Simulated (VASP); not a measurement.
Set up this calculation in VASP 6.6.1, as the native input.

```
Task                   : single point
Functional             : PBEsol
Potentials or basis    : VASP PAW PBE potentials, release 64 (La, B, Rh_pv)
Cutoff                 : 520 eV
k mesh                 : 5 × 5 × 5
Occupations            : fermi-dirac, width 0.15 eV
Spin                   : no spin polarisation
Dipole correction      : no
Further INCAR settings : ALGO = Normal; EDIFF = 1e-06; NBANDS = 38
```

The structure of LaBRh3 lies in POSCAR:

```
LaBRh3
1.0
    4.2420000000      0.0000000000      0.0000000000
    0.0000000000      4.2420000000      0.0000000000
    0.0000000000      0.0000000000      4.2420000000
La B Rh
1 1 3
Direct
    0.0000000000      0.0000000000      0.0000000000
    0.5000000000      0.5000000000      0.5000000000
    0.0000000000      0.5000000000      0.5000000000
    0.5000000000      0.0000000000      0.5000000000
    0.5000000000      0.5000000000      0.0000000000
```

The input as run:

INCAR

```
SYSTEM = LaBRh3
PREC = Accurate
ENCUT = 520
EDIFF = 1E-6
ISMEAR = -1
SIGMA = 0.15
LREAL = .FALSE.
LASPH = .TRUE.
NELM = 100
ALGO = Normal
ISIF = 2
LWAVE = .FALSE.
LCHARG = .TRUE.
GGA = PS
LELF = .TRUE.
LVHAR = .TRUE.
NBANDS = 38
```

KPOINTS

```
Automatic mesh
0
G
  5 5 5
  0 0 0
```

Potentials or basis: VASP PAW PBE potentials, release 64 (La, B, Rh_pv).

Command:

```sh
$ cat potpaw_PBE.64/La/POTCAR potpaw_PBE.64/B/POTCAR potpaw_PBE.64/Rh_pv/POTCAR > POTCAR
$ mpirun -np 1 vasp_std > vasp.out
```

Results of the run:

* Pressure: -2.1 GPa
* Band gap on the k mesh: none (metal or under the smearing width)

Caveat: the PAW data sets were made with another functional, which shifts forces and pressure a little.

It took 21 s on 1 thread of AMD EPYC 9R14 (Zen 4), with other jobs on the host, peak memory 0.17 GiB.
